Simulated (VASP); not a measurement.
# Hg4Pt in VASP: notebook, part 2 of 3

VASP 6.6.1. Earlier steps stand in the parts before.

## Step 3: Single point, PBEsol (equal strain along all axes, cell held: -2.0 %)

INCAR

```
SYSTEM = Hg4Pt
PREC     = Accurate       ! precision mode
ENCUT    = 520            ! plane-wave cutoff, eV
EDIFF    = 1E-7           ! SCF threshold, eV
ISMEAR   = 0              ! smearing method
SIGMA    = 0.1            ! smearing width, eV
LREAL    = .FALSE.        ! projectors in reciprocal space
LASPH    = .TRUE.         ! aspherical terms in the spheres
NELM     = 100            ! most SCF steps
ALGO     = Fast           ! electronic algorithm
ISIF     = 2              ! what is computed and relaxed
LWAVE    = .FALSE.        ! write WAVECAR
LCHARG   = .TRUE.         ! write CHGCAR
GGA      = PS             ! functional
LELF     = .TRUE.         ! ELF
LVHAR    = .TRUE.       
NBANDS   = 69             ! bands
```

KPOINTS

```
regular mesh
0
G
  6 6 6
  0 0 0
```

POSCAR

```
Hg4Pt
1.0
    6.1043059254      0.0000000000      0.0000000000
    0.0000000000      6.1043059254      0.0000000000
    0.0000000000      0.0000000000      6.1043059254
Hg Pt
8 2
Direct
    0.2500000000      0.2500000000      0.2500000000
    0.7500000000      0.2500000000      0.2500000000
    0.2500000000      0.2500000000      0.7500000000
    0.2500000000      0.7500000000      0.2500000000
    0.7500000000      0.7500000000      0.7500000000
    0.2500000000      0.7500000000      0.7500000000
    0.7500000000      0.7500000000      0.2500000000
    0.7500000000      0.2500000000      0.7500000000
    0.0000000000      0.0000000000      0.0000000000
    0.5000000000      0.5000000000      0.5000000000
```

Potentials or basis: VASP PAW PBE potentials, release 64 (Hg, Pt).

Launch:

```bash
$ cat potpaw_PBE.64/Hg/POTCAR potpaw_PBE.64/Pt/POTCAR > POTCAR
$ mpirun -np 1 vasp_std > vasp.out
```

OUTCAR:

```text
SYSTEM = Hg4Pt
   PREC = Accurate
   ENCUT = 520
   EDIFF = 1E-7
   ISMEAR = 0
   LREAL = .FALSE.
   LASPH = .TRUE.
   NELM = 100
   ISIF = 2
   GGA = PS

 ion  position               nearest neighbor table
   1  0.250  0.250  0.250-   9 2.64  10 2.64   4 3.05   2 3.05   3 3.05   3 3.05   4 3.05   2 3.05

   2  0.750  0.250  0.250-   9 2.64  10 2.64   8 3.05   1 3.05   7 3.05   8 3.05   7 3.05   1 3.05

   3  0.250  0.250  0.750-   9 2.64  10 2.64   8 3.05   1 3.05   6 3.05   1 3.05   6 3.05   8 3.05
[... 11 lines left out ...]
   9  0.000  0.000  0.000-   1 2.64   2 2.64   3 2.64   4 2.64   5 2.64   6 2.64   7 2.64   8 2.64

  10  0.500  0.500  0.500-   1 2.64   2 2.64   3 2.64   4 2.64   5 2.64   6 2.64   7 2.64   8 2.64

  LATTYP: Found a simple cubic cell.
 ALAT       =     6.1043059254

  Lattice vectors:

 A1 = (   6.1043059254,   0.0000000000,   0.0000000000)
 A2 = (   0.0000000000,   6.1043059254,   0.0000000000)
 A3 = (   0.0000000000,   0.0000000000,   6.1043059254)

Analysis of symmetry for initial positions (statically):
=====================================================================
 Subroutine PRICEL returns following result:

  LATTYP: Found a body centered cubic cell.
 ALAT       =     6.1043059254

  Lattice vectors:

 A1 = (   3.0521529627,   3.0521529627,  -3.0521529627)
 A2 = (  -3.0521529627,   3.0521529627,   3.0521529627)
 A3 = (   3.0521529627,  -3.0521529627,   3.0521529627)

   2 primitive cells build up your supercell.

 Routine SETGRP: Setting up the symmetry group for a
 simple cubic supercell.

 Subroutine GETGRP returns: Found 48 space group operations
 (whereof 48 operations were pure point group operations)
 out of a pool of 48 trial point group operations.

The static configuration has the point symmetry O_h .

Analysis of symmetry for dynamics (positions and initial velocities):
=====================================================================
 Subroutine PRICEL returns following result:

  LATTYP: Found a body centered cubic cell.
 ALAT       =     6.1043059254

  Lattice vectors:

 A1 = (   3.0521529627,   3.0521529627,  -3.0521529627)
 A2 = (  -3.0521529627,   3.0521529627,   3.0521529627)
 A3 = (   3.0521529627,  -3.0521529627,   3.0521529627)

   2 primitive cells build up your supercell.

 Routine SETGRP: Setting up the symmetry group for a
 simple cubic supercell.

 Subroutine GETGRP returns: Found 48 space group operations
 (whereof 48 operations were pure point group operations)
 out of a pool of 48 trial point group operations.

The dynamic configuration has the point symmetry O_h .

 Subroutine INISYM returns: Found 48 space group operations
 (whereof 48 operations are pure point group operations),
 and found     2 'primitive' translations

----------------------------------------------------------------------------------------

                                     Primitive cell

  volume of cell :     113.7310

[... 51 lines left out ...]
  0.000000  0.000000  0.000000      1.000000
  0.166667  0.000000  0.000000      6.000000
  0.333333  0.000000  0.000000      6.000000
  0.500000  0.000000  0.000000      3.000000
  0.166667  0.166667  0.000000     12.000000
  0.333333  0.166667  0.000000     24.000000
[... 12 lines left out ...]
  0.500000  0.500000  0.333333      6.000000
  0.500000  0.500000  0.500000      1.000000
   k-points           NKPTS =     20   k-points in BZ     NKDIM =     20   number of bands    NBANDS=     69
   number of dos      NEDOS =    301   number of ions     NIONS =     10
   total plane-waves  NPLWV = 110592
   dimension x,y,z NGX =    48 NGY =   48 NGZ =   48
   dimension x,y,z NGXF=    96 NGYF=   96 NGZF=   96
   ions per type =               8   2
   NGX,Y,Z   is equivalent  to a cutoff of  13.07, 13.07, 13.07 a.u.
   NGXF,Y,Z  is equivalent  to a cutoff of  26.14, 26.14, 26.14 a.u.
 SYSTEM =  Hg4Pt
   PREC   = accura    normal or accurate (medium, high low for compatibility)
   ISTART =      0    job   : 0-new  1-cont  2-samecut
   ICHARG =      2    charge: 1-file 2-atom 10-const
   ISPIN  =      1    spin polarized calculation?
   LNONCOLLINEAR =      F non collinear calculations
   LSORBIT =      F    spin-orbit coupling
   LASPH  =      T    aspherical Exc in radial PAW
   ENCUT  =  520.0 eV  38.22 Ry    6.18 a.u.  11.35 11.35 11.35*2*pi/ulx,y,z
   NELM   =    100;   NELMIN=  2; NELMDL= -5     # of ELM steps
   EDIFF  = 0.1E-06   stopping-criterion for ELM
   LREAL  =      F    real-space projection
   EDIFFG = 0.1E-05   stopping-criterion for IOM
   NSW    =      0    number of steps for IOM
   IBRION =     -1    ionic relax: 0-MD 1-quasi-New 2-CG
   NFREE  =      0    steps in history (QN), initial steepest desc. (CG)
   ISIF   =      2    stress and relaxation
   ISYM   =      2    0-nonsym 1-usesym 2-fastsym
   POTIM  = 0.5000    time-step for ionic-motion
   TEBEG  =    0.0;   TEEND  =   0.0 temperature during run
   PSTRESS=    0.0 pullay stress
   NELECT =     116.0000    total number of electrons
   NUPDOWN=      -1.0000    fix difference up-down
   EMIN   =  10.00;   EMAX   =-10.00  energy-range for DOS
   EFERMI =   0.00;   METHOD = LEGACY
   ISMEAR =     0;   SIGMA  =   0.10  broadening in eV -4-tet -1-fermi 0-gaus
   EFERMI_NEDOS =   21; number of points for ismear=-14 and -15
   IALGO  =     68    algorithm
   IMIX   =      4    mixing-type and parameters
     AMIX     =   0.40;   BMIX     =  1.00
     AMIX_MAG =   1.60;   BMIX_MAG =  1.00
  volume/ion in A,a.u.               =      22.75       153.50
  Fermi-wavevector in a.u.,A,eV,Ry     =   1.307950  2.471667 23.275945  1.710734
  Thomas-Fermi vector in A             =   2.438650
   LORBIT       =      0    0 simple, 1 ext, 2 COOP (PROOUT), +10 PAW based schemes
   GGA     = PS    functional components
   LHFCALC =     F    Hartree Fock is set to
   AEXX    =    0.0000 exact exchange contribution
   IVDW    =     0    specifies the selected vdW correction
   LEPSILON=     F    determine dielectric tensor
   LRPA    =     F    only Hartree local field effects (RPA)
 non-spin polarized calculation
 RMM-DIIS sequential band-by-band and
 Gauss-broadening in eV      SIGMA  =   0.10
  energy-cutoff  :      520.00
  volume of cell :      227.46
 maximum number of plane-waves:      6152
 NGX is ok and might be reduce to    48
   NGX = 23   NGY = 23   NGZ = 23

 number of electron     116.0000031 magnetization

 Free energy of the ion-electron system (eV)
  ---------------------------------------------------
  ext. energy  EPLUGINS =         0.00000000
  ---------------------------------------------------
  free energy    TOTEN  =       -19.31824404 eV

  energy without entropy =      -19.31220720  energy(sigma->0) =      -19.31522562

 E-fermi :   3.5833     XC(G=0): -11.0059

 val. band max:        3.5095068486   @ k =   0.0000   0.0000   0.0000
 cond. band min:       3.6048277565   @ k =   0.1667   0.0000   0.0000
 fundamental gap:      0.0953209078
 Fermi energy:         3.5833351397

 k-point     1 :       0.0000    0.0000    0.0000
  band No.  band energies     occupation
      1      -6.3763      2.00000
      2      -4.9728      2.00000
      3      -4.9728      2.00000
      4      -4.8954      2.00000
      5      -4.8954      2.00000
      6      -4.8954      2.00000
[... 1429 lines left out ...]
     68       9.3285      0.00000
     69       9.3285      0.00000

------------------------ aborting loop because EDIFF is reached ----------------------------------------

  FORCE on cell =-STRESS in cart. coord.  units (eV):
  Direction    XX          YY          ZZ          XY          YZ          ZX
  --------------------------------------------------------------------------------------
  -------------------------------------------------------------------------------------
  Total        9.4583973      9.4583973      9.4583973      0.0000000      0.0000000     -0.0000000
  in kB       66.6222449     66.6222449     66.6222449      0.0000000      0.0000000     -0.0000000
  external PRESSURE =      66.6222449 kB  Pullay stress =       0.0000000 kB

 VOLUME and BASIS-vectors are now :
 -----------------------------------------------------------------------------
  energy-cutoff  :      520.00
  volume of cell :      227.46
      direct lattice vectors                 reciprocal lattice vectors
     6.104305925  0.000000000  0.000000000     0.163818788  0.000000000  0.000000000
     0.000000000  6.104305925  0.000000000     0.000000000  0.163818788  0.000000000
     0.000000000  0.000000000  6.104305925     0.000000000  0.000000000  0.163818788

 POSITION                                       TOTAL-FORCE (eV/Angst)
 -----------------------------------------------------------------------------------
      1.52608      1.52608      1.52608         0.000000     -0.000000      0.000000
      4.57823      1.52608      1.52608         0.000000     -0.000000      0.000000
      1.52608      1.52608      4.57823        -0.000000      0.000000     -0.000000
      1.52608      4.57823      1.52608        -0.000000      0.000000     -0.000000
      4.57823      4.57823      4.57823         0.000000     -0.000000     -0.000000
      1.52608      4.57823      4.57823         0.000000      0.000000     -0.000000
      4.57823      4.57823      1.52608        -0.000000     -0.000000      0.000000
      4.57823      1.52608      4.57823        -0.000000      0.000000     -0.000000
      0.00000      0.00000      0.00000         0.000000     -0.000000      0.000000
      3.05215      3.05215      3.05215         0.000000     -0.000000      0.000000
 -----------------------------------------------------------------------------------
    total drift:                               -0.000000     -0.000000     -0.000000

  FREE ENERGIE OF THE ION-ELECTRON SYSTEM (eV)
  ---------------------------------------------------
  free  energy   TOTEN  =       -19.3182440392 eV

  energy  without entropy=      -19.3122071995  energy(sigma->0) =      -19.31522562
```

Wall time 2.3 min (1 thread of Intel Xeon 6975P-C (Granite Rapids), shared host); peak memory 0.46 GiB.

What came out:

* Free energy: -19.3182 eV
* Pressure: 6.7 GPa
* Band gap on the k mesh: zero (bands 58 and 59 overlap by 0.54 eV)

Caveat: the cell differs from its parent crystal (equal strain along all axes, cell held: -2.0 %); the cell stands under pressure; the PAW data sets were made with another functional, which shifts forces and pressure a little; spin-orbit coupling is left out, which moves the levels of the heavy elements.

(Part 2 of 3 ends here.)

The gap in the log of VASP goes by the Fermi energy; the results here count the filled bands.